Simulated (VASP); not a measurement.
Input of a VASP 6.6.1 run:

INCAR

```
PREC = Accurate
ENCUT = 520
EDIFF = 1E-7
ISMEAR = 0
SIGMA = 0.1
LREAL = F
LASPH = T
NELM = 150
ALGO = Normal
ISIF = 2
LWAVE = F
LCHARG = F
ISPIN = 2
MAGMOM = 1.91 0.34
LORBIT = 11
LMAXMIX = 4
GGA = PE
NBANDS = 20
```

Contents of KPOINTS:

```
regular mesh
0
Gamma
  18 18 10
```

File POSCAR:

```
CoIr
1.0
    2.6776941409      0.0000000000      0.0000000000
   -1.3388470704      2.3189511495      0.0000000000
    0.0000000000      0.0000000000      4.1878384220
Co Ir
1 1
Direct
    0.0000000000      0.0000000000      0.0000000000
    0.6666666667      0.3333333333      0.5000000000
```

Potentials or basis: VASP PAW PBE potentials, release 64 (Co, Ir).

The run is started by

```console
$ cat potpaw_PBE.64/Co/POTCAR potpaw_PBE.64/Ir/POTCAR > POTCAR
$ mpirun -np 1 vasp_std > vasp.out
```

Q: Estimate the site moments.

A: Co +1.69; Ir +0.29 μB.

Q: Estimate the band gap on the k mesh.

A: None (metal or under the smearing width).

Q: Estimate the pressure.

A: -0.1 GPa.

Q: What does it give for the net moment?

A: 1.96 μB per cell.

Stress tensor (GPa, compression positive):
```
 0.01  0.00  0.00
 0.00  0.01  0.00
 0.00  0.00 -0.26
```

Spin-orbit coupling is left out, which matters for the levels of Ir.

Cost: the PBE single point behind this (2 atoms in its input) needed 3.1 min of wall time on one MPI rank of Intel Xeon Platinum 8375C (Ice Lake). The host was shared, so the time is rough.
